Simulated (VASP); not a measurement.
# MgTl (Cmmm) in VASP: single point with r2SCAN

Aim: the single point of MgTl with r2SCAN.

All numbers are computed with VASP 6.6.1; they aren't measurements. Logs are shortened: lines on timing, memory, paths and dates and some standing lists are left out, and cuts for length are marked.

## Step 1: The cell of the first run

Symmetry: Cmmm, No. 65, orthorhombic system. The conventional cell has a = 5.044 Å, b = 5.237 Å, c = 3.635 Å, α = 90.00°, β = 90.00°, γ = 90.00°. Mg (site symmetry mmm) has 8 Tl at 3.11 to 3.19 Å and 6 Mg at 3.63 to 3.64 Å within 4.1 Å. Within 4.1 Å of Tl (site symmetry mmm) lie 8 Mg at 3.11 to 3.19 Å and 6 Tl at 3.63 to 3.64 Å.

## Step 2: Single point, r2SCAN (strain +0.0375 x Voigt [0, 0, 0, 0, 0, 1])

The input, POSCAR:

```
MgTl
1.0
    3.6350000000      0.0681562500      0.0000000000
    0.0681562500      3.6350000000      0.0000000000
    0.0000000000      0.0000000000      3.6350000000
Mg Tl
1 1
Direct
    0.0000000000      0.0000000000      0.0000000000
    0.5000000000      0.5000000000      0.5000000000
```

The input, INCAR.step1:

```
PREC = Accurate ; ENCUT = 520
ISMEAR = 0 ; SIGMA = 0.15
LREAL = F ; LASPH = T
NELM = 60 ; NBANDS = 14
GGA = PE ; ALGO = Normal
EDIFF = 1E-4 ; LWAVE = T
LCHARG = F
```

The input, INCAR.step2:

```
PREC = Accurate ; ENCUT = 520
EDIFF = 1E-6 ; ISMEAR = 0
SIGMA = 0.15 ; LREAL = F
LASPH = T ; NELM = 60
ALGO = Normal ; ISIF = 2
LWAVE = F ; LCHARG = T
METAGGA = R2SCAN ; LMIXTAU = T
LELF = T ; LVHAR = T
NBANDS = 14 ; ISTART = 1
```

The input, KPOINTS:

```
regular mesh
0
Gamma
  14 14 14
```

Potentials or basis: VASP PAW PBE potentials, release 64 (Mg, Tl_d).

Launch:

```bash
cat potpaw_PBE.64/Mg/POTCAR potpaw_PBE.64/Tl_d/POTCAR > POTCAR
cp INCAR.step1 INCAR
mpirun -np 1 vasp_std > vasp.out
cp INCAR.step2 INCAR
mpirun -np 1 vasp_std > vasp.out
```

OUTCAR:

```text
PREC = Accurate
   ENCUT = 520
   EDIFF = 1E-6
   ISMEAR = 0
   LREAL = F
   LASPH = T
   NELM = 60
   ISIF = 2
   METAGGA = R2SCAN
   ISTART = 1

 ion  position               nearest neighbor table
   1  0.000  0.000  0.000-   2 3.11   2 3.11   2 3.11   2 3.11   2 3.19   2 3.19   2 3.19   2 3.19

   2  0.500  0.500  0.500-   1 3.11   1 3.11   1 3.11   1 3.11   1 3.19   1 3.19   1 3.19   1 3.19

  LATTYP: Found a base centered orthorhombic cell.
 ALAT       =     5.0442788061
 B/A-ratio  =     1.0382165605
 C/A-ratio  =     0.7206183757

  Lattice vectors:

 A1 = (  -0.0681562500,  -3.6350000000,   0.0000000000)
 A2 = (   3.6350000000,   0.0681562500,   0.0000000000)
 A3 = (   0.0000000000,   0.0000000000,   3.6350000000)

Analysis of symmetry for initial positions (statically):
=====================================================================
 Subroutine PRICEL returns:
 Original cell was already a primitive cell.

 Routine SETGRP: Setting up the symmetry group for a
 base centered orthorhombic supercell.

 Subroutine GETGRP returns: Found  8 space group operations
 (whereof  8 operations were pure point group operations)
 out of a pool of  8 trial point group operations.

The static configuration has the point symmetry D_2h.

Analysis of symmetry for dynamics (positions and initial velocities):
=====================================================================
 Subroutine PRICEL returns:
 Original cell was already a primitive cell.

 Routine SETGRP: Setting up the symmetry group for a
 base centered orthorhombic supercell.

 Subroutine GETGRP returns: Found  8 space group operations
 (whereof  8 operations were pure point group operations)
 out of a pool of  8 trial point group operations.

The dynamic configuration has the point symmetry D_2h.

 Subroutine INISYM returns: Found  8 space group operations
 (whereof  8 operations are pure point group operations),
 and found     1 'primitive' translations

----------------------------------------------------------------------------------------

                                     Primitive cell

  volume of cell :      48.0132

  direct lattice vectors                    reciprocal lattice vectors
     3.635000000  0.068156250  0.000000000     0.275199914 -0.005159998  0.000000000
     0.068156250  3.635000000  0.000000000    -0.005159998  0.275199914  0.000000000
     0.000000000  0.000000000  3.635000000     0.000000000  0.000000000  0.275103164

  length of vectors
     3.635638909  3.635638909  3.635000000     0.275248284  0.275248284  0.275103164

  position of ions in fractional coordinates (direct lattice)
     0.000000000  0.000000000  0.000000000
     0.500000000  0.500000000  0.500000000

  ion indices of the primitive-cell ions
   primitive index   ion index
                 1           1
                 2           2

----------------------------------------------------------------------------------------

 KPOINTS: regular mesh

Automatic generation of k-mesh.
 Grid dimensions read from file:
 generate k-points for:   14   14   14

 Generating k-lattice:

  Cartesian coordinates                     Fractional coordinates (reciprocal lattice)
     0.019657137 -0.000368571  0.000000000     0.071428571 -0.000000000  0.000000000
    -0.000368571  0.019657137  0.000000000    -0.000000000  0.071428571  0.000000000
     0.000000000  0.000000000  0.019650226     0.000000000  0.000000000  0.071428571

  Length of vectors
     0.019660592  0.019660592  0.019650226

  Shift w.r.t. Gamma in fractional coordinates (k-lattice)
     0.000000000  0.000000000  0.000000000

 Subroutine IBZKPT returns following result:
 ===========================================

 Found    456 irreducible k-points:

 Following reciprocal coordinates:
            Coordinates               Weight
  0.000000  0.000000  0.000000      1.000000
  0.071429 -0.000000  0.000000      4.000000
  0.142857 -0.000000  0.000000      4.000000
  0.214286 -0.000000  0.000000      4.000000
  0.285714  0.000000  0.000000      4.000000
  0.357143  0.000000  0.000000      4.000000
[... 16 lines left out ...]
  0.214286  0.142857  0.000000      4.000000
  0.285714  0.142857  0.000000      4.000000
 [... further k-points ...]
   k-points           NKPTS =    456   k-points in BZ     NKDIM =    456   number of bands    NBANDS=     14
   number of dos      NEDOS =    301   number of ions     NIONS =      2
   total plane-waves  NPLWV =  21952
   dimension x,y,z NGX =    28 NGY =   28 NGZ =   28
   dimension x,y,z NGXF=    56 NGYF=   56 NGZF=   56
   ions per type =               1   1
   NGX,Y,Z   is equivalent  to a cutoff of  12.80, 12.80, 12.81 a.u.
   NGXF,Y,Z  is equivalent  to a cutoff of  25.61, 25.61, 25.61 a.u.
 SYSTEM =  unknown system
   PREC   = accura    normal or accurate (medium, high low for compatibility)
   ISTART =      1    job   : 0-new  1-cont  2-samecut
   ICHARG =      0    charge: 1-file 2-atom 10-const
   ISPIN  =      1    spin polarized calculation?
   LNONCOLLINEAR =      F non collinear calculations
   LSORBIT =      F    spin-orbit coupling
   LASPH  =      T    aspherical Exc in radial PAW
   ENCUT  =  520.0 eV  38.22 Ry    6.18 a.u.   6.76  6.76  6.76*2*pi/ulx,y,z
   NELM   =     60;   NELMIN=  2; NELMDL=  0     # of ELM steps
   EDIFF  = 0.1E-05   stopping-criterion for ELM
   LREAL  =      F    real-space projection
   EDIFFG = 0.1E-04   stopping-criterion for IOM
   NSW    =      0    number of steps for IOM
   IBRION =     -1    ionic relax: 0-MD 1-quasi-New 2-CG
   NFREE  =      0    steps in history (QN), initial steepest desc. (CG)
   ISIF   =      2    stress and relaxation
   ISYM   =      2    0-nonsym 1-usesym 2-fastsym
   POTIM  = 0.5000    time-step for ionic-motion
   TEBEG  =    0.0;   TEEND  =   0.0 temperature during run
   PSTRESS=    0.0 pullay stress
   NELECT =      15.0000    total number of electrons
   NUPDOWN=      -1.0000    fix difference up-down
   EMIN   =  10.00;   EMAX   =-10.00  energy-range for DOS
   EFERMI =   0.00;   METHOD = LEGACY
   ISMEAR =     0;   SIGMA  =   0.15  broadening in eV -4-tet -1-fermi 0-gaus
   EFERMI_NEDOS =   21; number of points for ismear=-14 and -15
   IALGO  =     38    algorithm
   IMIX   =      4    mixing-type and parameters
     AMIX     =   0.40;   BMIX     =  1.00
     AMIX_MAG =   1.60;   BMIX_MAG =  1.00
  volume/ion in A,a.u.               =      24.01       162.00
  Fermi-wavevector in a.u.,A,eV,Ry     =   1.110841  2.099184 16.789138  1.233967
  Thomas-Fermi vector in A             =   2.247397
   LORBIT       =      0    0 simple, 1 ext, 2 COOP (PROOUT), +10 PAW based schemes
   METAGGA = R2SCAN    functional components
   LHFCALC =     F    Hartree Fock is set to
   AEXX    =    0.0000 exact exchange contribution
   IVDW    =     0    specifies the selected vdW correction
   LEPSILON=     F    determine dielectric tensor
   LRPA    =     F    only Hartree local field effects (RPA)
 non-spin polarized calculation
 Gauss-broadening in eV      SIGMA  =   0.15
  energy-cutoff  :      520.00
  volume of cell :       48.01
 maximum number of plane-waves:      1316
   NGX = 13   NGY = 13   NGZ = 13

 number of electron      14.9999994 magnetization

 Free energy of the ion-electron system (eV)
  ---------------------------------------------------
  ext. energy  EPLUGINS =         0.00000000
  ---------------------------------------------------
  free energy    TOTEN  =       -57.39567004 eV

  energy without entropy =      -57.38886390  energy(sigma->0) =      -57.39226697

 E-fermi :   5.5899     XC(G=0): -10.5105

 val. band max:        5.5846649342   @ k =   0.5000   0.5000   0.4286
 cond. band min:       5.5937417530   @ k =  -0.2857   0.2857   0.4286
 fundamental gap:      0.0090768187
 Fermi energy:         5.5899122594

 k-point     1 :       0.0000    0.0000    0.0000
  band No.  band energies     occupation
      1      -6.7419      2.00000
      2      -6.7404      2.00000
      3      -6.3827      2.00000
      4      -6.3710      2.00000
      5      -6.3576      2.00000
      6      -4.5919      2.00000
      7       7.9947      0.00000
      8       8.1244      0.00000
      9       8.2825      0.00000
     10       9.5708      0.00000
     11      11.0852      0.00000
     12      11.0947      0.00000
     13      19.4618      0.00000
     14      20.2148      0.00000

 k-point     2 :       0.0714   -0.0000    0.0000
  band No.  band energies     occupation
      1      -6.7396      2.00000
      2      -6.7255      2.00000
      3      -6.3864      2.00000
      4      -6.3780      2.00000
      5      -6.3603      2.00000
      6      -4.5286      2.00000
      7       7.1752      0.00000
      8       8.1966      0.00000
      9       8.2261      0.00000
     10       9.9648      0.00000
     11      11.1174      0.00000
     12      11.7898      0.00000
     13      18.6468      0.00000
     14      19.1768      0.00000

 k-point     3 :       0.1429   -0.0000    0.0000
  band No.  band energies     occupation
      1      -6.7343      2.00000
      2      -6.6842      2.00000
      3      -6.4014      2.00000
      4      -6.3976      2.00000
      5      -6.3629      2.00000
      6      -4.3376      2.00000
      7       5.7248      0.20338
      8       8.4095      0.00000
      9       8.4229      0.00000
     10      10.2622      0.00000
     11      11.2057      0.00000
     12      13.3893      0.00000
     13      17.4145      0.00000
     14      17.8261      0.00000
[... 324 lines left out ...]
 k-point    23 :       0.2143    0.1429    0.0000
  band No.  band energies     occupation
      1      -6.6918      2.00000
      2      -6.5905      2.00000
      3      -6.4671      2.00000
      4      -6.4249      2.00000
      5      -6.3878      2.00000
      6      -3.7920      2.00000
      7       4.6525      2.00000
      8       6.4978      0.00000
      9       9.0123      0.00000
     10      11.0199      0.00000
     11      13.1257      0.00000
     12      13.9484      0.00000
     13      15.2997      0.00000
     14      16.7441      0.00000

 k-point    24 :       0.2857    0.1429    0.0000
  band No.  band energies     occupation
      1      -6.6812      2.00000
      2      -6.5299      2.00000
      3      -6.5019      2.00000
      4      -6.4544      2.00000
      5      -6.3858      2.00000
      6      -3.3613      2.00000
      7       3.3000      2.00000
      8       6.9692      0.00000
      9       9.4613      0.00000
     10      11.0698      0.00000
     11      12.5044      0.00000
     12      13.8762      0.00000
     13      15.6127      0.00000
     14      16.7157      0.00000

 [... further k-points ...]

------------------------ aborting loop because EDIFF is reached ----------------------------------------

  FORCE on cell =-STRESS in cart. coord.  units (eV):
  Direction    XX          YY          ZZ          XY          YZ          ZX
  --------------------------------------------------------------------------------------
  -------------------------------------------------------------------------------------
  Total       -0.1007619     -0.1007619     -0.1159806     -0.0616688      0.0000000      0.0000000
  in kB       -3.3623764     -3.3623764     -3.8702191     -2.0578580      0.0000000      0.0000000
  external PRESSURE =      -3.5316573 kB  Pullay stress =       0.0000000 kB

 VOLUME and BASIS-vectors are now :
 -----------------------------------------------------------------------------
  energy-cutoff  :      520.00
  volume of cell :       48.01
      direct lattice vectors                 reciprocal lattice vectors
     3.635000000  0.068156250  0.000000000     0.275199914 -0.005159998  0.000000000
     0.068156250  3.635000000  0.000000000    -0.005159998  0.275199914  0.000000000
     0.000000000  0.000000000  3.635000000     0.000000000  0.000000000  0.275103164

 POSITION                                       TOTAL-FORCE (eV/Angst)
 -----------------------------------------------------------------------------------
      0.00000      0.00000      0.00000         0.000000      0.000000      0.000000
      1.85158      1.85158      1.81750        -0.000000      0.000000      0.000000
 -----------------------------------------------------------------------------------
    total drift:                                0.000000      0.000000      0.000000

  FREE ENERGIE OF THE ION-ELECTRON SYSTEM (eV)
  ---------------------------------------------------
  free  energy   TOTEN  =       -57.3956700397 eV

  energy  without entropy=      -57.3888638959  energy(sigma->0) =      -57.39226697
```

Run time: 9.7 min. Hardware: 1 thread of Intel Xeon 8259CL, shared host; peak memory 0.45 GiB.

Results:

```yaml
Free_energy: -57.3957 eV
Pressure: -0.4 GPa
Band_gap_on_the_k_mesh: zero (an odd number of electrons rules out a gap without spin polarisation)
```

Stress tensor (GPa, compression positive):
```
-0.34 -0.21  0.00
-0.21 -0.34  0.00
 0.00  0.00 -0.39
```

Caveat: the cell differs from its parent crystal (strain +0.0375 x Voigt [0, 0, 0, 0, 0, 1]); the PAW data sets were made with another functional, which shifts forces and pressure a little; spin-orbit coupling is left out, which moves the levels of the heavy elements.
